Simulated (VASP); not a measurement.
# Lattice of MnAs, functional by functional, part 2 of 3

Which functional gives which lattice for MnAs? The starting structure is a cell with measured lattice constants from the literature and the atomic positions of a computed structure of the Materials Project. The first relaxation on each setting starts from this cell expanded by 3 % in volume.

VASP 6.6.1.

Results so far: PBEsol 14.79 Å³ an atom; LDA 13.81 Å³ an atom.

## 4. Relaxation with PBE

Level of this step: PBE, spin-polarised from a ferromagnetic start; plane waves and PAW (As, Mn_pv) (VASP).

PBE, the usual starting point, adds the gradient of the density. This run starts from the cell of an earlier relaxation, which isn't shown; the restart sets up the plane waves anew.

File INCAR:

```
SYSTEM = MnAs
PREC = Accurate
ENCUT = 450
EDIFF = 1E-06
NELM = 100
ISMEAR = 1
SIGMA = 0.15
LREAL = .FALSE.
ALGO = Normal
GGA = PE
NBANDS = 31
ISPIN = 2
MAGMOM = 0 0 4 4
LASPH = .TRUE.
LMAXMIX = 4
LORBIT = 11
LWAVE = .FALSE.
LCHARG = .FALSE.
KPAR = 8
IBRION = 2
NSW = 50
ISIF = 3
EDIFFG = -0.006
```

File POSCAR:

```
MnAs
1.0
    3.6474033398      0.0000000000      0.0000000000
   -1.8237016699      3.1587439501      0.0000000000
    0.0000000000      0.0000000000      5.5023339341
As Mn
2 2
Direct
    0.3333333333      0.6666666667      0.2500000000
    0.6666666667      0.3333333333      0.7500000000
    0.0000000000      0.0000000000      0.5000000000
    0.0000000000      0.0000000000      0.0000000000
```

File KPOINTS:

```
Automatic mesh
0
Gamma
12 12 6
0 0 0
```

The projector-augmented-wave data sets are As and Mn_pv (PBE family, release 64).

Launch:

```bash
> mpirun -np 8 vasp_std
```

Output:

```text
[banner, memory and clock lines left out]
running    8 mpi-ranks, on    1 nodes
[...]
[... a notice as in an earlier step ...]

 LDA part: xc-table for (Slater+PW92), standard interpolation
 POSCAR, INCAR and KPOINTS ok, starting setup
[...]
entering main loop
       N       E                     dE             d eps       ncg     rms          rms(c)
DAV:   1     0.331730849295E+03    0.33173E+03   -0.17928E+04  9800   0.115E+03
DAV:   2    -0.116046990140E+02   -0.34334E+03   -0.32558E+03  9599   0.351E+02
DAV:   3    -0.303082342533E+02   -0.18704E+02   -0.18330E+02 11103   0.906E+01
DAV:   4    -0.305889114317E+02   -0.28068E+00   -0.28032E+00 10250   0.111E+01
[...]
DAV:  13    -0.282751244061E+02   -0.63155E-05   -0.26865E-05 10348   0.331E-02    0.219E-02
DAV:  14    -0.282751268037E+02   -0.23977E-05   -0.78805E-06 10378   0.222E-02    0.592E-03
DAV:  15    -0.282751270841E+02   -0.28038E-06   -0.93967E-07  6684   0.606E-03
   1 F= -.28275127E+02 E0= -.28275856E+02  d E =-.282751E+02  mag=     5.5863
[...]
DAV:   6    -0.282752159012E+02    0.21064E-05   -0.96437E-06  9858   0.220E-02    0.144E-02
DAV:   7    -0.282752131255E+02    0.27757E-05   -0.12844E-06  8327   0.734E-03    0.572E-03
DAV:   8    -0.282752125066E+02    0.61892E-06   -0.14565E-07  4936   0.283E-03
   2 F= -.28275213E+02 E0= -.28276056E+02  d E =-.854225E-04  mag=     5.5687
 trial-energy change:   -0.000085  1 .order   -0.000082   -0.000302    0.000137
 step:   0.6875(harm=  0.6875)  dis= 0.00000  next Energy=   -28.275231 (dE=-0.104E-03)
[...]
N       E                     dE             d eps       ncg     rms          rms(c)
DAV:   1    -0.282760861112E+02   -0.87299E-03   -0.80904E-03 10285   0.989E-01    0.285E-01
DAV:   2    -0.282762343027E+02   -0.14819E-03   -0.61366E-03 10579   0.933E-01    0.344E-01
DAV:   3    -0.282752434263E+02    0.99088E-03   -0.15518E-03 10481   0.487E-01    0.415E-02
DAV:   4    -0.282752338352E+02    0.95911E-05   -0.56699E-05  9844   0.360E-02    0.274E-02
DAV:   5    -0.282752285829E+02    0.52523E-05   -0.25491E-05 10957   0.414E-02    0.798E-03
DAV:   6    -0.282752288573E+02   -0.27441E-06   -0.87182E-07  5865   0.692E-03
   3 F= -.28275229E+02 E0= -.28276039E+02  d E =-.101773E-03  mag=     5.5738
[...]
reached required accuracy - stopping structural energy minimisation
```

Elapsed: 58 s, on 8 MPI ranks of Intel Xeon 6975P-C (Granite Rapids), shared host; peak memory 2.7 GiB.

From OUTCAR (step 4):

```text
  Total       -0.0050824     -0.0050824      0.0077298      0.0000000      0.0000000     -0.0000000
  in kB       -0.1287422     -0.1287422      0.1958040      0.0000000      0.0000000     -0.0000000
  external PRESSURE =      -0.0205601 kB  Pullay stress =       0.0000000 kB

 POSITION                                       TOTAL-FORCE (eV/Angst)
 -----------------------------------------------------------------------------------
     -0.00000      2.10422      1.37456        -0.000000      0.000000      0.000000
      1.82231      1.05211      4.12367         0.000000      0.000000      0.000000
      0.00000      0.00000      2.74911         0.000000      0.000000      0.000000
      0.00000      0.00000      0.00000         0.000000      0.000000      0.000000
 -----------------------------------------------------------------------------------
    total drift:                               -0.000000      0.000000     -0.000000

  FREE ENERGIE OF THE ION-ELECTRON SYSTEM (eV)
  ---------------------------------------------------
  free  energy   TOTEN  =       -28.2752288573 eV

  energy  without entropy=      -28.2776594510  energy(sigma->0) =      -28.27603906

 magnetization (x)
# of ion       s       p       d       tot
------------------------------------------
    1       -0.000  -0.124   0.007  -0.118
    2       -0.000  -0.124   0.007  -0.118
    3        0.031   0.024   2.807   2.861
    4        0.031   0.024   2.807   2.861
--------------------------------------------------
tot          0.061  -0.201   5.626   5.487

[... 2 parts as in an earlier step ...]

[... 2 further parts left out ...]
[key lines of the parts left out:]
E-fermi :   7.5424
```

With PBE the relaxed cell holds 15.812 Å³ an atom, -7.45 % against the measured cell, with a = 3.645 Å and c = 5.498 Å. That is +6.95 % from PBEsol.

## 5. Relaxation with PBEsol + D3(BJ)

D3 with Becke-Johnson damping keeps a finite attraction at short range. This run starts from the cell of an earlier relaxation, which isn't shown; the restart sets up the plane waves anew.

INCAR, as its differences from that of step 4:

```diff
@@ -9,3 +9,4 @@
 ALGO = Normal
-GGA = PE
+GGA = PS
+IVDW = 12
 NBANDS = 31
```

File POSCAR:

```
MnAs
1.0
    3.5209655853      0.0000000000      0.0000000000
   -1.7604827927      3.0492456427      0.0000000000
    0.0000000000      0.0000000000      5.2820214469
As Mn
2 2
Direct
    0.3333333333      0.6666666667      0.2500000000
    0.6666666667      0.3333333333      0.7500000000
    0.0000000000      0.0000000000      0.5000000000
    0.0000000000      0.0000000000      0.0000000000
```

KPOINTS is that of step 4.

Launch:

```bash
> mpirun -np 8 vasp_std
```

Output:

```text
[banner, memory and clock lines left out]
running    8 mpi-ranks, on    1 nodes
[...]
[... a notice as in an earlier step ...]

 [... a notice as in an earlier step ...]

 LDA part: xc-table for (Slater+PW92), standard interpolation
 POSCAR, INCAR and KPOINTS ok, starting setup
[...]
entering main loop
       N       E                     dE             d eps       ncg     rms          rms(c)
DAV:   1     0.338339950279E+03    0.33834E+03   -0.17854E+04  9744   0.119E+03
DAV:   2    -0.135075154846E+02   -0.35185E+03   -0.33382E+03  9585   0.362E+02
DAV:   3    -0.324284489796E+02   -0.18921E+02   -0.18571E+02 11094   0.928E+01
DAV:   4    -0.326927474952E+02   -0.26430E+00   -0.26405E+00 10216   0.110E+01
[...]
DAV:  12    -0.304908294115E+02   -0.21754E-04   -0.14957E-04 10103   0.805E-02    0.521E-02
DAV:  13    -0.304908391903E+02   -0.97789E-05   -0.34502E-05 10773   0.449E-02    0.211E-02
DAV:  14    -0.304908401858E+02   -0.99550E-06   -0.21337E-06  8123   0.129E-02
   1 F= -.32098453E+02 E0= -.32098275E+02  d E =-.320985E+02  mag=     4.4633
[... from here on, the cycles between the ionic steps are left out ...]
   2 F= -.32098741E+02 E0= -.32098529E+02  d E =-.288125E-03  mag=     4.4140
   3 F= -.32098741E+02 E0= -.32098530E+02  d E =-.288443E-03  mag=     4.4142
   4 F= -.32098721E+02 E0= -.32098511E+02  d E =0.199707E-04  mag=     4.3936
   5 F= -.32098736E+02 E0= -.32098524E+02  d E =0.507583E-05  mag=     4.4006
   6 F= -.32098740E+02 E0= -.32098528E+02  d E =0.111800E-05  mag=     4.4040
   7 F= -.32098743E+02 E0= -.32098530E+02  d E =-.161113E-05  mag=     4.4091
   8 F= -.32098763E+02 E0= -.32098553E+02  d E =-.200350E-04  mag=     4.4105
   9 F= -.32098768E+02 E0= -.32098562E+02  d E =-.251777E-04  mag=     4.4130
[...]
reached required accuracy - stopping structural energy minimisation
```

The job ended after 64 s (8 MPI ranks; peak memory 2.5 GiB).

Parts of OUTCAR (step 5):

```text
 Edisp (eV)   -1.61391

 Edisp (eV)   -1.61346

  Total      -0.01810    -0.01810    -0.01687     0.00000     0.00000     0.00000
  in kB      -0.51322    -0.51322    -0.47839     0.00000     0.00000     0.00000
  external pressure =       -0.50 kB  Pullay stress =        0.00 kB

 POSITION                                       TOTAL-FORCE (eV/Angst)
 -----------------------------------------------------------------------------------
     -0.00000      2.02887      1.32096         0.000000      0.000000      0.000000
      1.75706      1.01444      3.96287        -0.000000     -0.000000      0.000000
     -0.00000      0.00000      2.64192         0.000000     -0.000000      0.000000
      0.00000      0.00000      0.00000         0.000000      0.000000      0.000000
 -----------------------------------------------------------------------------------
    total drift:                               -0.000000      0.000000     -0.000000

  FREE ENERGIE OF THE ION-ELECTRON SYSTEM (eV)
  ---------------------------------------------------
  free  energy   TOTEN  =       -32.0987681145 eV

  energy  without entropy=      -32.0981512438  energy(sigma->0) =      -32.09856249

 magnetization (x)
# of ion       s       p       d       tot
------------------------------------------
    1       -0.006  -0.083   0.006  -0.083
    2       -0.006  -0.083   0.006  -0.083
    3        0.024   0.022   2.206   2.252
    4        0.024   0.022   2.206   2.252
--------------------------------------------------
tot          0.038  -0.123   4.423   4.338

[... 2 parts as in an earlier step ...]

[... 2 further parts left out ...]
[key lines of the parts left out:]
E-fermi :   8.6486
```

With PBEsol + D3(BJ) the relaxed cell holds 14.127 Å³ an atom, -17.31 % against the measured cell, with a = 3.514 Å and c = 5.284 Å. That is -4.45 % from PBEsol.

## 6. Relaxation with r2SCAN

r2SCAN adds the kinetic-energy density, costs more than a GGA and is run with LASPH.

INCAR, as its differences from that of step 5:

```diff
@@ -9,4 +9,4 @@
 ALGO = Normal
-GGA = PS
-IVDW = 12
+METAGGA = R2SCAN
+LASPH = .TRUE.
 NBANDS = 31
@@ -14,3 +14,2 @@
 MAGMOM = 0 0 4 4
-LASPH = .TRUE.
 LMAXMIX = 4
```

File POSCAR:

```
MnAs
1.0
    3.7558239686      0.0000000000      0.0000000000
   -1.8779119843      3.2526389689      0.0000000000
    0.0000000000      0.0000000000      5.7618927829
As Mn
2 2
Direct
    0.3333333333      0.6666666667      0.2500000000
    0.6666666667      0.3333333333      0.7500000000
    0.0000000000      0.0000000000      0.5000000000
    0.0000000000      0.0000000000      0.0000000000
```

KPOINTS is that of step 5.

Launch:

```bash
> mpirun -np 8 vasp_std
```

Output:

```text
[banner, memory and clock lines left out]
running    8 mpi-ranks, on    1 nodes
[...]
[... a notice as in an earlier step ...]

 [... a notice as in an earlier step ...]

 LDA part: xc-table for (None), standard interpolation
 POSCAR, INCAR and KPOINTS ok, starting setup
[...]
entering main loop
       N       E                     dE             d eps       ncg     rms          rms(c)
DAV:   1     0.297798580288E+03    0.29780E+03   -0.18539E+04 10056   0.116E+03
DAV:   2    -0.497267767264E+02   -0.34753E+03   -0.33037E+03  9683   0.354E+02
DAV:   3    -0.688815079918E+02   -0.19155E+02   -0.18799E+02 11228   0.917E+01
DAV:   4    -0.691934882852E+02   -0.31198E+00   -0.31162E+00 10089   0.116E+01
[...]
DAV:  16    -0.608624483756E+02    0.12636E-05   -0.13103E-06  6408   0.819E-03    0.345E-03
DAV:  17    -0.608624516238E+02   -0.32483E-05   -0.32990E-07  4929   0.334E-03    0.114E-03
DAV:  18    -0.608624521243E+02   -0.50048E-06   -0.74828E-08  4936   0.175E-03
   1 F= -.60862452E+02 E0= -.60862216E+02  d E =-.608625E+02  mag=     7.4322
[... from here on, the cycles between the ionic steps are left out ...]
   2 F= -.60864794E+02 E0= -.60864271E+02  d E =-.234219E-02  mag=     7.3609
   3 F= -.60864821E+02 E0= -.60864286E+02  d E =-.236883E-02  mag=     7.3558
   4 F= -.60864825E+02 E0= -.60864286E+02  d E =-.237324E-02  mag=     7.3536
   5 F= -.60864959E+02 E0= -.60864425E+02  d E =-.133263E-03  mag=     7.3509
   6 F= -.60865026E+02 E0= -.60864500E+02  d E =-.200987E-03  mag=     7.3471
[...]
reached required accuracy - stopping structural energy minimisation
```

The job ended after 4.7 min (8 MPI ranks; peak memory 3 GiB; 37 min of CPU time).

From OUTCAR (step 6):

```text
  Total       -0.0027439     -0.0027439     -0.0019367      0.0000000      0.0000000      0.0000000
  in kB       -0.0632649     -0.0632649     -0.0446551      0.0000000      0.0000000      0.0000000
  external PRESSURE =      -0.0570616 kB  Pullay stress =       0.0000000 kB

 POSITION                                       TOTAL-FORCE (eV/Angst)
 -----------------------------------------------------------------------------------
     -0.00000      2.16360      1.42838        -0.000000      0.000000     -0.000000
      1.87373      1.08180      4.28514         0.000000      0.000000      0.000000
     -1.87373      3.24539      2.85676        -0.000000     -0.000000      0.000000
     -1.87373      3.24539      0.00000        -0.000000      0.000000      0.000000
 -----------------------------------------------------------------------------------
    total drift:                               -0.000000      0.000000     -0.000000

  FREE ENERGIE OF THE ION-ELECTRON SYSTEM (eV)
  ---------------------------------------------------
  free  energy   TOTEN  =       -60.8650263499 eV

  energy  without entropy=      -60.8634465074  energy(sigma->0) =      -60.86449974

 magnetization (x)
# of ion       s       p       d       tot
------------------------------------------
    1        0.020  -0.195   0.009  -0.166
    2        0.020  -0.195   0.009  -0.166
    3        0.043   0.034   3.702   3.779
    4        0.043   0.034   3.702   3.779
--------------------------------------------------
tot          0.126  -0.321   7.421   7.226

[... 2 parts as in an earlier step ...]

[... 2 further parts left out ...]
[key lines of the parts left out:]
E-fermi :   6.6717
```

With r2SCAN the relaxed cell holds 17.372 Å³ an atom, +1.68 % against the measured cell, with a = 3.747 Å and c = 5.714 Å. That is +17.50 % from PBEsol.

## 7. Relaxation with PBEsol+U (Mn d 3.9 eV)

The U is chosen by hand, not computed for this crystal, and pushes the named shell towards whole occupations. This run starts from the cell of an earlier relaxation, which isn't shown; the restart sets up the plane waves anew.

INCAR, as its differences from that of step 6:

```diff
@@ -9,4 +9,3 @@
 ALGO = Normal
-METAGGA = R2SCAN
-LASPH = .TRUE.
+GGA = PS
 NBANDS = 31
@@ -14,2 +13,9 @@
 MAGMOM = 0 0 4 4
+LDAU = .TRUE.
+LDAUTYPE = 2
+LDAUL = -1 2
+LDAUU = 0 3.9
+LDAUJ = 0 0
+LDAUPRINT = 1
+LASPH = .TRUE.
 LMAXMIX = 4
```

File POSCAR:

```
MnAs
1.0
    3.7895232652      0.0000000000      0.0000000000
   -1.8947616326      3.2818234158      0.0000000000
    0.0000000000      0.0000000000      5.9359493834
As Mn
2 2
Direct
    0.3333333333      0.6666666667      0.2500000000
    0.6666666667      0.3333333333      0.7500000000
    0.0000000000      0.0000000000      0.5000000000
    0.0000000000      0.0000000000      0.0000000000
```

KPOINTS is that of step 6.

Launch:

```bash
> mpirun -np 8 vasp_std
```

Output:

```text
[... set-up lines as in an earlier step ...]
 entering main loop
       N       E                     dE             d eps       ncg     rms          rms(c)
DAV:   1     0.320507652141E+03    0.32051E+03   -0.18038E+04 10176   0.111E+03
DAV:   2    -0.819080718569E+01   -0.32870E+03   -0.31253E+03  9669   0.336E+02
DAV:   3    -0.261204758748E+02   -0.17930E+02   -0.17593E+02 11230   0.866E+01
DAV:   4    -0.264169957126E+02   -0.29652E+00   -0.29600E+00 10040   0.109E+01
[...]
DAV:  13    -0.260039548547E+02   -0.17480E-04   -0.60445E-05 10729   0.458E-02    0.273E-02
DAV:  14    -0.260039598032E+02   -0.49485E-05   -0.59556E-06 10292   0.214E-02    0.113E-02
DAV:  15    -0.260039588744E+02    0.92874E-06   -0.18408E-06  8028   0.105E-02
   1 F= -.26003959E+02 E0= -.26003755E+02  d E =-.260040E+02  mag=     8.0377
[...]
N       E                     dE             d eps       ncg     rms          rms(c)
DAV:   1    -0.260043951159E+02   -0.43531E-03   -0.62933E-03 10544   0.826E-01    0.205E-01
[...]
DAV:   4    -0.260039690011E+02    0.15023E-04   -0.25487E-05 10822   0.367E-02    0.206E-02
DAV:   5    -0.260039651212E+02    0.38799E-05   -0.13260E-05 10194   0.247E-02    0.798E-03
DAV:   6    -0.260039653817E+02   -0.26052E-06   -0.63775E-07  5202   0.574E-03
   2 F= -.26003965E+02 E0= -.26003754E+02  d E =-.650727E-05  mag=     8.0381
 trial-energy change:   -0.000007  1 .order   -0.000005   -0.000028    0.000019
 step:   0.6012(harm=  0.6012)  dis= 0.00000  next Energy=   -26.003967 (dE=-0.853E-05)
[...]
N       E                     dE             d eps       ncg     rms          rms(c)
DAV:   1    -0.260040340331E+02   -0.68912E-04   -0.98448E-04 10537   0.326E-01    0.807E-02
DAV:   2    -0.260039752383E+02    0.58795E-04   -0.25691E-04 10523   0.197E-01    0.807E-02
DAV:   3    -0.260039709461E+02    0.42923E-05   -0.10706E-05 10222   0.367E-02    0.143E-02
DAV:   4    -0.260039680958E+02    0.28503E-05   -0.39239E-06 10422   0.145E-02    0.823E-03
DAV:   5    -0.260039670886E+02    0.10072E-05   -0.20511E-06  8038   0.970E-03    0.302E-03
DAV:   6    -0.260039669074E+02    0.18119E-06   -0.12655E-07  4775   0.265E-03
   3 F= -.26003967E+02 E0= -.26003759E+02  d E =-.803300E-05  mag=     8.0379
[...]
reached required accuracy - stopping structural energy minimisation
```

It took 40 s on 8 MPI ranks; peak memory 2.9 GiB.

Parts of OUTCAR (step 7):

```text
  Total       -0.0040646     -0.0040646      0.0151675      0.0000000     -0.0000000     -0.0000000
  in kB       -0.0881679     -0.0881679      0.3290081      0.0000000     -0.0000000     -0.0000000
  external PRESSURE =       0.0508907 kB  Pullay stress =       0.0000000 kB

 POSITION                                       TOTAL-FORCE (eV/Angst)
 -----------------------------------------------------------------------------------
     -0.00000      2.18810      1.48446         0.000000     -0.000000      0.000000
      1.89495      1.09405      4.45339        -0.000000      0.000000      0.000000
      0.00000     -0.00000      2.96893         0.000000      0.000000      0.000000
      0.00000      0.00000      0.00000         0.000000     -0.000000      0.000000
 -----------------------------------------------------------------------------------
    total drift:                               -0.000000      0.000000      0.000000

  FREE ENERGIE OF THE ION-ELECTRON SYSTEM (eV)
  ---------------------------------------------------
  free  energy   TOTEN  =       -26.0039669074 eV

  energy  without entropy=      -26.0033419287  energy(sigma->0) =      -26.00375858

 magnetization (x)
# of ion       s       p       d       tot
------------------------------------------
    1        0.016  -0.252   0.008  -0.227
    2        0.016  -0.252   0.008  -0.227
    3        0.045   0.031   4.135   4.211
    4        0.045   0.031   4.135   4.211
--------------------------------------------------
tot          0.121  -0.441   8.286   7.967

[... 2 parts as in an earlier step ...]

[... 2 further parts left out ...]
[key lines of the parts left out:]
E-fermi :   5.9958
```

With PBEsol+U (Mn d 3.9 eV) the relaxed cell holds 18.465 Å³ an atom, +8.08 % against the measured cell, with a = 3.790 Å and c = 5.938 Å. That is +24.89 % from PBEsol.

[end of part 2 of 3]

[Lines on the potential files, build, host, timing and source positions are cut from VASP's logs without a mark.]

[Logs are printed without paths, hosts, clocks, repeated set-up lines and the standing remarks that a program may print on its own settings, such as how far it seeks lower states.]

[Hosts, paths, dates, database ids (printed as entryN), source tags and the programs' standing remarks are cut or masked in the printed files.]
